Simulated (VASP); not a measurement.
# SrMoO4: structure and properties in VASP

How well does PBEsol reproduce what experiment finds for SrMoO4? The cell is relaxed first, and properties follow on it. The steps: relaxing cell and atoms (PBEsol), second relaxation, density, ELF and potential (PBEsol), bands along the symmetry lines (PBEsol), total and projected DOS (PBEsol), volume scan with PBEsol, fit for PBEsol, response to an electric field (PBEsol), optical spectrum (PBEsol) and self-consistent run (PBEsol), changed input. The start is a cell from a database of measured crystal structures.

Program: VASP 6.6.1. Level of theory: PBEsol; plane waves and PAW (Sr_sv, Mo_sv, O). Results are calculated unless marked as measured.

**Measured values to reproduce.**

“High-pressure x-ray diffraction study of SrMoO4 and pressure-induced structural changes” (2007, arxiv:0708.0028) reports for SrMoO4, scheelite, by laboratory powder x-ray diffraction, Cu K-alpha (powder ground from Czochralski-grown single crystal): lattice constant a (a of tetragonal cell) 5.394 ± 0.005 Å; lattice constant c (c of tetragonal cell) 12.019 ± 0.009 Å.

## Step 1: The starting structure

Before any relaxation, the start is as follows. Symmetry: I4_1/a, No. 88, tetragonal system. Conventional cell: a = 5.403 Å, b = 5.403 Å, c = 12.041 Å, α = 90.00°, β = 90.00°, γ = 90.00°. Sr has 8 O at 2.62 to 2.63 Å nearest. Nearest to Mo lie 4 O at 1.73 Å. Nearest to O lie 1 Mo at 1.73 Å and 2 Sr at 2.62 to 2.63 Å. Farther neighbours and most contacts between anions are not listed.

## Step 2: Relaxing cell and atoms (PBEsol)

Properties are meant for the cell that this level of theory prefers, so cell and atoms are relaxed first (ISIF = 3) until forces and stress are small; EDIFFG sets the threshold. PBEsol restores the gradient expansion of exchange and is tuned for the cells of solids.

File INCAR:

```
SYSTEM = SrMoO4
PREC = Accurate
ENCUT = 520
EDIFF = 1E-06
NELM = 100
ISMEAR = 0
SIGMA = 0.05
LREAL = .FALSE.
ALGO = Normal
GGA = PS
NBANDS = 60
LASPH = .TRUE.
LORBIT = 11
LWAVE = .FALSE.
LCHARG = .FALSE.
KPAR = 8
IBRION = 2
NSW = 60
ISIF = 3
EDIFFG = -0.01
```

File POSCAR:

```
SrMoO4
1.0
   -5.4026470000      0.0000000000      0.0000000000
    0.0000000000      5.4026470000      0.0000000000
    2.7013235000     -2.7013235000     -6.0205600000
Sr Mo O
2 2 8
Direct
    0.7500000000      0.2500000000      0.5000000000
    0.0000000000      0.0000000000      0.0000000000
    0.2500000000      0.7500000000      0.5000000000
    0.5000000000      0.5000000000      0.0000000000
    0.0969000000      0.6922900000      0.6574000000
    0.4422900000      0.8105000000      0.1574000000
    0.5605000000      0.9651100000      0.6574000000
    0.7151100000      0.3469000000      0.1574000000
    0.6531000000      0.5577100000      0.8426000000
    0.3077100000      0.4395000000      0.3426000000
    0.1895000000      0.2848900000      0.8426000000
    0.0348900000      0.9031000000      0.3426000000
```

File KPOINTS:

```
Automatic mesh
0
Gamma
6 6 6
0 0 0
```

PAW data sets: Sr_sv, Mo_sv and O (PBE family, release 64).

Command:

```
mpirun -np 8 vasp_std
```

Log:

```text
[banner, memory and clock lines left out]
running    8 mpi-ranks, on    1 nodes
 distrk:  each k-point on    1 cores,    8 groups
 distr:  one band on    1 cores,    1 groups

 POSCAR found type information on POSCAR SrMoO
 POSCAR found :  3 types and      12 ions
|                                                                             |
|           W    W    AA    RRRRR   N    N  II  N    N   GGGG   !!!           |
|           W    W   A  A   R    R  NN   N  II  NN   N  G    G  !!!           |
|           W    W  A    A  R    R  N N  N  II  N N  N  G       !!!           |
|           W WW W  AAAAAA  RRRRR   N  N N  II  N  N N  G  GGG   !            |
|           WW  WW  A    A  R   R   N   NN  II  N   NN  G    G                |
|           W    W  A    A  R    R  N    N  II  N    N   GGGG   !!!           |
|                                                                             |
|     For optimal performance we recommend to set                             |
|       NCORE = 2 up to number-of-cores-per-socket                            |
|     NCORE specifies how many cores store one orbital (NPAR=cpu/NCORE).      |
|     This setting can greatly improve the performance of VASP for DFT.       |
|     The default, NCORE=1 might be grossly inefficient on modern             |
|     multi-core architectures or massively parallel machines. Do your        |
|     Unfortunately you need to use the default for GW and RPA                |
|     calculations (for HF NCORE is supported but not extensively tested      |
|     yet).                                                                   |
|                                                                             |

|                                                                             |
|               ----> ADVICE to this user running VASP <----                  |
|                                                                             |
|     You enforced a specific xc type in the INCAR file but a different       |
|     [... a line on the potential file left out ...]
|     I HOPE YOU KNOW WHAT YOU ARE DOING!                                     |
|                                                                             |

 LDA part: xc-table for (Slater+PW92), standard interpolation
 POSCAR, INCAR and KPOINTS ok, starting setup
 FFT: planning ... GRIDC
 FFT: planning ... GRID_SOFT
 FFT: planning ... GRID
 WAVECAR not read
 entering main loop
       N       E                     dE             d eps       ncg     rms          rms(c)
DAV:   1     0.836742300753E+03    0.83674E+03   -0.55350E+04  4336   0.157E+03
DAV:   2    -0.659622951553E+02   -0.90270E+03   -0.87619E+03  5308   0.409E+02
DAV:   3    -0.118534289129E+03   -0.52572E+02   -0.52273E+02  5740   0.997E+01
DAV:   4    -0.119963631855E+03   -0.14293E+01   -0.14271E+01  6432   0.145E+01
DAV:   5    -0.119994771852E+03   -0.31140E-01   -0.31132E-01  5712   0.204E+00    0.103E+02
DAV:   6    -0.101393853143E+03    0.18601E+02   -0.12075E+02  4964   0.541E+01    0.217E+01
DAV:   7    -0.100431888260E+03    0.96196E+00   -0.30452E+01  4820   0.280E+01    0.300E+01
DAV:   8    -0.996478695814E+02    0.78402E+00   -0.25802E+00  4972   0.102E+01    0.138E+00
DAV:   9    -0.996528649595E+02   -0.49954E-02   -0.20595E-01  5660   0.184E+00    0.666E-01
DAV:  10    -0.996566824070E+02   -0.38174E-02   -0.19985E-02  6192   0.668E-01    0.241E-01
DAV:  11    -0.996569931235E+02   -0.31072E-03   -0.25279E-03  5220   0.260E-01    0.103E-01
DAV:  12    -0.996572047147E+02   -0.21159E-03   -0.40284E-04  5796   0.907E-02    0.444E-02
DAV:  13    -0.996572151630E+02   -0.10448E-04   -0.26178E-05  5500   0.209E-02    0.143E-02
DAV:  14    -0.996572201685E+02   -0.50055E-05   -0.96123E-06  4924   0.122E-02    0.115E-02
DAV:  15    -0.996572202487E+02   -0.80159E-07   -0.28932E-06  4232   0.870E-03
   1 F= -.99657220E+02 E0= -.99657220E+02  d E =-.996572E+02
 curvature:   0.00 expect dE= 0.000E+00 dE for cont linesearch  0.000E+00
 trial: gam= 0.00000 g(F)=  0.188E+01 g(S)=  0.686E+00 ort = 0.000E+00 (trialstep = 0.100E+01)
 search vector abs. value=  0.257E+01
 bond charge predicted
       N       E                     dE             d eps       ncg     rms          rms(c)
DAV:   1    -0.100922805407E+03   -0.12656E+01   -0.62664E+02  4336   0.128E+02    0.446E+01
DAV:   2    -0.991247419272E+02    0.17981E+01   -0.17946E+01  4660   0.227E+01    0.187E+01
DAV:   3    -0.991421038520E+02   -0.17362E-01   -0.87940E+00  4792   0.129E+01    0.151E+01
DAV:   4    -0.978611151804E+02    0.12810E+01   -0.22027E+00  4792   0.944E+00    0.406E+00
DAV:   5    -0.978578711775E+02    0.32440E-02   -0.79099E-01  5104   0.336E+00    0.306E+00
DAV:   6    -0.978746408033E+02   -0.16770E-01   -0.79785E-02  6420   0.775E-01    0.145E+00
DAV:   7    -0.978609932180E+02    0.13648E-01   -0.83302E-02  4856   0.109E+00    0.301E-01
DAV:   8    -0.978612177849E+02   -0.22457E-03   -0.59571E-03  6224   0.275E-01    0.897E-02
DAV:   9    -0.978611954604E+02    0.22324E-04   -0.52582E-04  5556   0.930E-02    0.659E-02
DAV:  10    -0.978611933076E+02    0.21528E-05   -0.51087E-05  5508   0.300E-02    0.139E-02
DAV:  11    -0.978611906954E+02    0.26122E-05   -0.11690E-05  4904   0.135E-02    0.899E-03
DAV:  12    -0.978611909811E+02   -0.28571E-06   -0.13311E-06  2880   0.474E-03
   2 F= -.97861191E+02 E0= -.97861191E+02  d E =0.179603E+01
[... from here on, the cycles between the ionic steps are left out ...]
   3 F= -.99980014E+02 E0= -.99980014E+02  d E =-.322794E+00
   4 F= -.99981130E+02 E0= -.99981130E+02  d E =-.323910E+00
   5 F= -.99981114E+02 E0= -.99981114E+02  d E =-.323894E+00
   6 F= -.10002497E+03 E0= -.10002497E+03  d E =-.438541E-01
   7 F= -.10004042E+03 E0= -.10004042E+03  d E =-.593020E-01
   8 F= -.10004043E+03 E0= -.10004043E+03  d E =-.593176E-01
   9 F= -.10003848E+03 E0= -.10003848E+03  d E =0.195238E-02
  10 F= -.10004126E+03 E0= -.10004126E+03  d E =-.829197E-03
  11 F= -.10004222E+03 E0= -.10004222E+03  d E =-.959063E-03
  12 F= -.10004370E+03 E0= -.10004370E+03  d E =-.244162E-02
  13 F= -.10004375E+03 E0= -.10004375E+03  d E =-.248937E-02
  14 F= -.10004396E+03 E0= -.10004396E+03  d E =-.212311E-03
  15 F= -.10004398E+03 E0= -.10004398E+03  d E =-.233763E-03
  16 F= -.10004385E+03 E0= -.10004385E+03  d E =0.130425E-03
 trial-energy change:    0.000130  1 .order    0.000131   -0.000139    0.000401
 step:   0.4328(harm=  0.4328)  dis= 0.00023  next Energy=  -100.044002 (dE=-0.180E-04)
 bond charge predicted
       N       E                     dE             d eps       ncg     rms          rms(c)
DAV:   1    -0.100044323530E+03   -0.47034E-03   -0.42604E-02  4320   0.106E+00    0.371E-01
DAV:   2    -0.100044074307E+03    0.24922E-03   -0.12167E-03  4348   0.185E-01    0.109E-01
DAV:   3    -0.100044018197E+03    0.56110E-04   -0.25024E-04  5156   0.682E-02    0.480E-02
DAV:   4    -0.100044006080E+03    0.12116E-04   -0.31663E-05  4980   0.341E-02    0.176E-02
DAV:   5    -0.100044003836E+03    0.22437E-05   -0.94374E-06  5588   0.126E-02    0.152E-02
DAV:   6    -0.100044003166E+03    0.67089E-06   -0.19103E-06  3188   0.553E-03
  17 F= -.10004400E+03 E0= -.10004400E+03  d E =-.192951E-04
 curvature:  -0.31 expect dE=-0.130E-04 dE for cont linesearch -0.324E-08
 trial: gam= 0.49101 g(F)=  0.380E-04 g(S)=  0.421E-05 ort = 0.111E-05 (trialstep = 0.143E+01)
 search vector abs. value=  0.718E-04
 reached required accuracy - stopping structural energy minimisation
```

It took 9.5 min on 8 MPI ranks of Intel Xeon Platinum 8259CL at 2.50GHz (Skylake/Cascade Lake), shared host; peak memory 4.5 GiB; 76 min of CPU time.

Lines that name or quote the potential files are left out of all logs, and their timing lines are given in words.

OUTCAR, selected parts (step 2):

```text
ion  position               nearest neighbor table
   1  0.750  0.250  0.500-   5 2.62  12 2.62  10 2.62   7 2.62   8 2.63   9 2.63  11 2.63   6 2.63
                             3 3.82   3 3.82   3 3.82   3 3.82   4 4.04   2 4.04   4 4.04   2 4.04
   2  0.000  0.000  0.000-   8 2.62   9 2.62   6 2.62  11 2.62   5 2.63  12 2.63   7 2.63  10 2.63
                             4 3.82   4 3.82   4 3.82   4 3.82   1 4.04   1 4.04   3 4.04   3 4.04
   3  0.250  0.750  0.500-   7 1.73  10 1.73   5 1.73  12 1.73   1 3.82   1 3.82   1 3.82   1 3.82
                             2 4.04   2 4.04   2 4.04   2 4.04
   4  0.500  0.500  0.000-   6 1.73  11 1.73   9 1.73   8 1.73   2 3.82   2 3.82   2 3.82   2 3.82
                             1 4.04   1 4.04   1 4.04   1 4.04
   5  0.097  0.692  0.657-   3 1.73   1 2.62   2 2.63
   6  0.442  0.810  0.157-   4 1.73   2 2.62   1 2.63
   7  0.560  0.965  0.657-   3 1.73   1 2.62   2 2.63
   8  0.715  0.347  0.157-   4 1.73   2 2.62   1 2.63
   9  0.653  0.558  0.843-   4 1.73   2 2.62   1 2.63
  10  0.308  0.440  0.343-   3 1.73   1 2.62   2 2.63
  11  0.190  0.285  0.843-   4 1.73   2 2.62   1 2.63
  12  0.035  0.903  0.343-   3 1.73   1 2.62   2 2.63

  LATTYP: Found a body centered tetragonal cell.
 ALAT       =     5.4026470000
 C/A-ratio  =     2.2287445395

 Subroutine GETGRP returns: Found  8 space group operations
 (whereof  4 operations were pure point group operations)

The static configuration has the point symmetry S_4 .
 The point group associated with its full space group is C_4h.

 Found     36 irreducible k-points:

   k-points           NKPTS =     36   k-points in BZ     NKDIM =     36   number of bands    NBANDS=     60

   dimension x,y,z NGX =    40 NGY =   40 NGZ =   54
   dimension x,y,z NGXF=    80 NGYF=   80 NGZF=  108

   ENCUT  =  520.0 eV  38.22 Ry    6.18 a.u.  10.05 10.05 13.26*2*pi/ulx,y,z

   NELECT =      96.0000    total number of electrons

 k-points in reciprocal lattice and weights: Automatic mesh
   0.00000000  0.00000000  0.00000000       0.005
   0.16666667  0.00000000  0.00000000       0.037
   0.33333333  0.00000000 -0.00000000       0.037
   0.50000000  0.00000000 -0.00000000       0.019
   0.16666667  0.16666667  0.00000000       0.037
   0.33333333  0.16666667 -0.00000000       0.037
   0.16666667  0.33333333  0.50000000       0.037
   0.50000000  0.16666667  0.00000000       0.037
   0.16666667  0.50000000  0.33333333       0.037
[...]
0.16666667  0.16666667  0.33333333       0.019
   0.00000000  0.00000000  0.50000000       0.005

 average (electrostatic) potential at core
       1 -35.7190       2 -35.7190       3 -79.5540       4 -79.5540       5 -71.7734
       6 -71.7734       7 -71.7734       8 -71.7734       9 -71.7734      10 -71.7734
      11 -71.7734      12 -71.7734

 E-fermi :   1.7798

 k-point     1 :       0.0000    0.0000    0.0000
  band No.  band energies     occupation
    ...
     44       0.6818      2.00000
     45       0.8563      2.00000
     46       1.2695      2.00000
     47       1.5765      2.00000
     48       1.5765      2.00000
     49       5.2753      0.00000
     50       5.5972      0.00000
     51       5.9156      0.00000
     52       5.9471      0.00000
     53       7.2719      0.00000
    ...

 k-point     2 :       0.1667    0.0000    0.0000
  band No.  band energies     occupation
    ...
     44       0.7787      2.00000
     45       0.8581      2.00000
     46       1.2818      2.00000
     47       1.4958      2.00000
     48       1.5107      2.00000
     49       5.3557      0.00000
     50       5.6286      0.00000
     51       5.8735      0.00000
     52       5.9730      0.00000
     53       7.2688      0.00000
    ...

 k-point     3 :       0.3333    0.0000   -0.0000
  band No.  band energies     occupation
    ...
     44       0.9618      2.00000
     45       0.9881      2.00000
     46       1.1810      2.00000
     47       1.3454      2.00000
     48       1.4245      2.00000
     49       5.5299      0.00000
     50       5.7222      0.00000
     51       5.7917      0.00000
     52       5.9791      0.00000
     53       7.2169      0.00000
    ...

  Total       -0.0021843     -0.0021843      0.0322019      0.0000000     -0.0000000      0.0000000
  in kB       -0.0202241     -0.0202241      0.2981519      0.0000001     -0.0000000      0.0000000
  external PRESSURE =       0.0859012 kB  Pullay stress =       0.0000000 kB

  energy-cutoff  :      520.00
  volume of cell :      173.04
      direct lattice vectors                 reciprocal lattice vectors
    -5.390402666  0.000000000  0.000000000    -0.185514898  0.000000000 -0.083957267
     0.000000000  5.390402666 -0.000000000     0.000000000  0.185514898 -0.083957267
     2.695201333 -2.695201333 -5.955410606    -0.000000000 -0.000000000 -0.167914535

 POSITION                                       TOTAL-FORCE (eV/Angst)
 -----------------------------------------------------------------------------------
     -2.69520      0.00000     -2.97771         0.000000      0.000000      0.000000
     -0.00000      0.00000     -0.00000         0.000000      0.000000      0.000000
      0.00000      2.69520     -2.97771         0.000000      0.000000      0.000000
     -2.69520      2.69520     -0.00000         0.000000      0.000000      0.000000
      1.27836      1.94485     -3.95773         0.000977     -0.009278     -0.003370
     -1.94485      3.97356     -0.98003         0.009278      0.000977     -0.003370
     -1.27836      3.44555     -3.95773        -0.000977      0.009278     -0.003370
     -3.44555      1.41684     -0.98003        -0.009278     -0.000977     -0.003370
     -1.27836      0.75035     -4.97538        -0.000977      0.009278      0.003370
     -0.75035      1.41684     -1.99768        -0.009278     -0.000977      0.003370
      1.27836     -0.75035     -4.97538         0.000977     -0.009278      0.003370
      0.75035      3.97356     -1.99768         0.009278      0.000977      0.003370
 -----------------------------------------------------------------------------------
    total drift:                               -0.000000      0.000000      0.000000

  FREE ENERGIE OF THE ION-ELECTRON SYSTEM (eV)
  ---------------------------------------------------
  free  energy   TOTEN  =      -100.0440031655 eV

  energy  without entropy=     -100.0440031655  energy(sigma->0) =     -100.04400317

 reached required accuracy - stopping structural energy minimisation

 total charge
# of ion       s       p       d       tot
------------------------------------------
    1        1.998   5.768   0.192   7.958
    2        1.998   5.768   0.192   7.958
    3        2.465   6.365   4.048  12.878
    4        2.465   6.365   4.048  12.878
    5        1.577   3.438   0.000   5.015
    6        1.577   3.438   0.000   5.015
    7        1.577   3.438   0.000   5.015
    8        1.577   3.438   0.000   5.015
    9        1.577   3.438   0.000   5.015
   10        1.577   3.438   0.000   5.015
   11        1.577   3.438   0.000   5.015
   12        1.577   3.438   0.000   5.015
--------------------------------------------------
tot         21.538  51.774   8.479  81.792

[... 3 further parts left out ...]
```

CONTCAR:

```
SrMoO4
   1.00000000000000
    -5.3904026657576818    0.0000000003761013    0.0000000000000000
     0.0000000003761013    5.3904026657576818   -0.0000000000000000
     2.6952013326907895   -2.6952013330668914   -5.9554106062281917
  Sr              Mo              O
     2     2     8
Direct
     0.7500000000000000    0.2500000000000000    0.5000000000000000
     0.0000000000000000    0.0000000000000000    0.0000000000000000
     0.2500000000000000    0.7500000000000000    0.5000000000000000
     0.5000000000000000    0.5000000000000000    0.0000000000000000
     0.0951263155750674    0.6930795926011385    0.6645611223651104
     0.4430795926011383    0.8194348067900359    0.1645611223651104
     0.5694348067900359    0.9714815297639723    0.6645611223651104
     0.7214815297639723    0.3451263155750673    0.1645611223651104
     0.6548736844249324    0.5569204073988615    0.8354388776348896
     0.3069204073988617    0.4305651932099641    0.3354388776348896
     0.1805651932099641    0.2785184702360279    0.8354388776348896
     0.0285184702360279    0.9048736844249324    0.3354388776348896
```

The gap is read on the k-mesh alone, so it is an upper bound where the band edges lie off the mesh. The PAW data sets were made with PBE, which is usual practice but a small mismatch for other functionals. The run keeps the 8 symmetry operations of its start, so it cannot find a distortion of lower symmetry.

Step by step:

| step | energy less that of the first step (eV) | largest force (eV/Å) | pressure (GPa) | volume (Å³) |
| --- | --- | --- | --- | --- |
| 1 | 0.0000 | 2.2095 | 6.86 | 175.73 |
| 2 | 1.7960 | 3.6147 | -19.03 | 192.16 |
| 3 | -0.3228 | 0.1229 | -2.30 | 179.87 |
| 4 | -0.3239 | 0.2092 | -1.88 | 179.65 |
| 5 | -0.3239 | 0.2405 | -1.71 | 179.57 |
| 6 | -0.3677 | 0.1639 | -0.76 | 176.29 |
| 7 | -0.3832 | 0.0880 | 0.31 | 173.11 |
| 8 | -0.3832 | 0.0853 | 0.33 | 172.98 |
| 9 | -0.3813 | 0.1997 | -0.82 | 173.42 |
| 10 | -0.3840 | 0.0516 | -0.07 | 173.14 |
| 11 | -0.3850 | 0.0394 | -0.05 | 173.11 |
| 12 | -0.3865 | 0.0097 | 0.01 | 173.01 |
| 13 | -0.3865 | 0.0122 | 0.02 | 172.99 |
| 14 | -0.3867 | 0.0103 | -0.02 | 173.06 |
| 15 | -0.3868 | 0.0105 | -0.05 | 173.09 |
| 16 | -0.3866 | 0.0444 | 0.20 | 172.92 |
| 17 | -0.3868 | 0.0099 | 0.01 | 173.04 |

| conventional cell, symmetrised | before | after | change |
| --- | --- | --- | --- |
| a (Å) | 5.403 | 5.390 | -0.2 % |
| b (Å) | 5.403 | 5.390 | -0.2 % |
| c (Å) | 12.041 | 11.911 | -1.1 % |
| volume (Å³/atom) | 14.64 | 14.42 | -1.5 % |

The atoms that moved most (Å, as changes of fractional coordinates times the final cell):

| atom | dx | dy | dz | length |
| --- | --- | --- | --- | --- |
| O11 | 0.029 | -0.015 | 0.043 | 0.054 |
| O7 | -0.029 | 0.015 | -0.043 | 0.054 |
| O10 | -0.015 | -0.029 | 0.043 | 0.054 |
| O6 | 0.015 | 0.029 | -0.043 | 0.054 |
| O12 | 0.015 | 0.029 | 0.043 | 0.054 |
| O8 | -0.015 | -0.029 | -0.043 | 0.054 |
| O5 | 0.029 | -0.015 | -0.043 | 0.054 |
| O9 | -0.029 | 0.015 | 0.043 | 0.054 |

Final coordinates:

```
Sr Mo O
1.0
    -5.39040    0.00000    0.00000
     0.00000    5.39040    0.00000
     2.69520   -2.69520   -5.95541
Sr Mo O
2 2 8
Direct
  0.75000 0.25000 0.50000
  0.00000 0.00000 0.00000
  0.25000 0.75000 0.50000
  0.50000 0.50000 0.00000
  0.09513 0.69308 0.66456
  0.44308 0.81943 0.16456
  0.56943 0.97148 0.66456
  0.72148 0.34513 0.16456
  0.65487 0.55692 0.83544
  0.30692 0.43057 0.33544
  0.18057 0.27852 0.83544
  0.02852 0.90487 0.33544
```

This step gave:

| Property | Result |
| --- | --- |
| electrons | 96 |
| bands | 60 |
| irreducible k-points | 36 |
| symmetry operations | 8 |
| free energy (TOTEN) | -100.0440 eV |
| Fermi energy | 1.780 eV |
| pressure | 0.008590 GPa |
| metallic | no |
| valence top at k | 0, 0, 0 |
| conduction bottom at k | 0, 0, 0 |
| least direct gap at k | 0, 0, 0 |
| SCF cycles over all ionic steps | 133 |
| gap on the k-mesh | 3.699 eV |
| least direct gap on the k-mesh | 3.699 eV |

It ends with a largest force of 0.010 eV/Å and a pressure of 0.01 GPa. The volume lies -1.5 % from that of the database's start, which holds the thermal and zero-point expansion of its experiment.

[end of part 1 of 8]

[Lines on the potential files, build, host, timing and source positions are cut from VASP's logs without a mark.]

[Logs are printed without paths, hosts, clocks, repeated set-up lines and the standing remarks that a program may print on its own settings, such as how far it seeks lower states.]

[Hosts, paths, dates, database ids (printed as entryN), source tags and the programs' standing remarks are cut or masked in the printed files.]

[A measured line is paired with the nearest computed mode of its activity, which favours agreement.]

[In band tables of VASP the shares of atoms and orbitals are scaled to a sum of 1 inside the atoms' spheres.]
